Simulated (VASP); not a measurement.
YSb, 2 atoms in the cell. Symmetry: Fm-3m, No. 225, cubic system. The conventional cell has a = 6.190 Å, b = 6.190 Å, c = 6.190 Å, α = 90.00°, β = 90.00°, γ = 90.00°. Around Y (site symmetry m-3m) lie 6 Sb at 3.10 Å. Sb (site symmetry m-3m) has 6 Y at 3.10 Å as nearest neighbours. 

| Item | Value |
| --- | --- |
| Program | VASP 6.6.1 |
| Task | relaxation of cell and atoms |
| Functional | PBE |
| Potentials or basis | VASP PAW PBE potentials, release 64 (Y_sv, Sb) |
| Cutoff | 300 eV |
| k mesh | 5 × 5 × 5 |
| Occupations | methfessel-paxton, width 0.1 eV |
| Spin | no spin polarisation |
| Further INCAR settings | ALGO = Normal; EDIFF = 1e-06; IBRION = 2; EDIFFG = -0.01; NSW = 90; ISIF = 3 |

Potentials or basis: VASP PAW PBE potentials, release 64 (Y_sv, Sb).

Command:

```console
$ cat potpaw_PBE.64/Y_sv/POTCAR potpaw_PBE.64/Sb/POTCAR > POTCAR
$ mpirun -np 1 vasp_std > vasp.out
```

Hardware: 1 thread of Intel(R) Xeon(R) Platinum 8488C (Sapphire Rapids), with other jobs on the host.

Task: How long does it take, and how much memory?

Result: It took 28 s on 1 thread of Intel(R) Xeon(R) Platinum 8488C (Sapphire Rapids), with other jobs on the host, peak memory 0.16 GiB. Counts: scf iterations 29, k points 10, ion steps 3.
